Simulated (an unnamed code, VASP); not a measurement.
This is a calculation of LaMg6Mn for the unnamed code.

The input input.yaml:

```yaml
crystal:
  lattice:
    - [5.0817776231, 0.0, 0.0]
    - [0.0, 3.2929019873, 5.7193684463]
    - [0.0, -3.2929019873, 5.7193684463]
  atoms:
    - { symbol: La, position: [0.5, 0.674866, 0.674866] }
    - { symbol: Mn, position: [0.0, 0.836122, 0.836122], spin: 4.0 }
    - { symbol: Mg, position: [0.5, 0.162548, 0.162548] }
    - { symbol: Mg, position: [0.5, 0.157849, 0.680311] }
    - { symbol: Mg, position: [0.5, 0.680311, 0.157849] }
    - { symbol: Mg, position: [0.0, 0.333321, 0.333321] }
    - { symbol: Mg, position: [0.0, 0.316481, 0.838503] }
    - { symbol: Mg, position: [0.0, 0.838503, 0.316481] }
hamiltonian:
  xc: pbe
  pseudopotentials: { kind: paw }
magnetization:
  spin_polarized: true
kpoints:
  mp_grid: { grid: [5, 5, 5] }
scf:
  occupations: { method: fermi_dirac, width: 0.05 }
output:
  forces: true
  stress: true
  eigenvalues: true
```

Potentials or basis: unnamed-code PAW.

Command:

```bash
$ dft run input.yaml --threads 4 --pin off --max-ram 10240MiB --backend cpu --events-out ev --progress --plain --runs-dir out
```

Question: Set up the same calculation for VASP 6.6.1. Potentials there: VASP PAW PBE potentials, release 64 (La, Mn_pv, Mg).

Answer: As run (the cutoff follows the program's own potentials):

Contents of INCAR:

```
  PREC = Accurate
  ENCUT = 520
  EDIFF = 1E-7
  ISMEAR = -1
  SIGMA = 0.05
  LREAL = F
  LASPH = T
  NELM = 100
  ALGO = Normal
  ISIF = 2
  LWAVE = F
  LCHARG = F
  ISPIN = 2
  MAGMOM = 0 4 0 0 0 0 0 0
  LORBIT = 11
  LMAXMIX = 6
  GGA = PE
  NBANDS = 32
```

File KPOINTS:

```
regular mesh
0
Gamma
  5 5 5
```

Contents of POSCAR:

```
LaMg6Mn
1.0
    5.0817776231      0.0000000000      0.0000000000
    0.0000000000      3.2929019873      5.7193684463
    0.0000000000     -3.2929019873      5.7193684463
La Mn Mg
1 1 6
Direct
    0.5000000000      0.6748660000      0.6748660000
    0.0000000000      0.8361220000      0.8361220000
    0.5000000000      0.1625480000      0.1625480000
    0.5000000000      0.1578490000      0.6803110000
    0.5000000000      0.6803110000      0.1578490000
    0.0000000000      0.3333210000      0.3333210000
    0.0000000000      0.3164810000      0.8385030000
    0.0000000000      0.8385030000      0.3164810000
```

Potentials or basis: VASP PAW PBE potentials, release 64 (La, Mn_pv, Mg).

Command:

```console
$ cat potpaw_PBE.64/La/POTCAR potpaw_PBE.64/Mn_pv/POTCAR potpaw_PBE.64/Mg/POTCAR > POTCAR
$ mpirun -np 1 vasp_std > vasp.out
```

Both were run:

|  | VASP | unnamed code | unnamed code less VASP |
| --- | --- | --- | --- |
| gap on the k mesh at the Fermi level (eV) | none | none | - |
| pressure (GPa) | 0.4 | 0.5 | +0.07 |
| largest component of the traceless stress (GPa) | 0.13 | 0.13 | -0.005 |
| rms of the force components (eV/Å) | 0.042 | 0.042 | -0.0004 |
| net moment per atom (μB) | 0.48 | 0.48 | 0.000 |
| size of the moment on the site where the two differ most (μB) | 3.81 | 3.98 | +0.169 |

Site moments also hang on the region over which each program counts them. Atom by atom the forces differ by 0.002 eV/Å (rms over components). A gap of «none» marks a metal or a gap that the smearing closes. The functional is the same, so the differences come from potentials, cutoffs and numerics. The two sets of potentials don't hold the same shells in valence.

The runs have no spin-orbit coupling, so splittings on La are missing.

Run times:

|  | unnamed code | VASP |
| --- | --- | --- |
| wall time | 17 s | not given |
| run on | 4 threads | 1 core |
| processor | Intel Xeon Platinum 8259CL (Skylake/Cascade Lake) | Intel Xeon 6975P-C (Granite Rapids) |
| launch command | `dft run input.yaml --threads 4 --pin off --max-ram 10240MiB --backend cpu --events-out ev --progress --plain --runs-dir out` | `mpirun -np 1 vasp_std > vasp.out` |

Each time is that of a single run on a shared host, so it is rough. A run may also have computed things that aren't shown. The unnamed code was a development build.
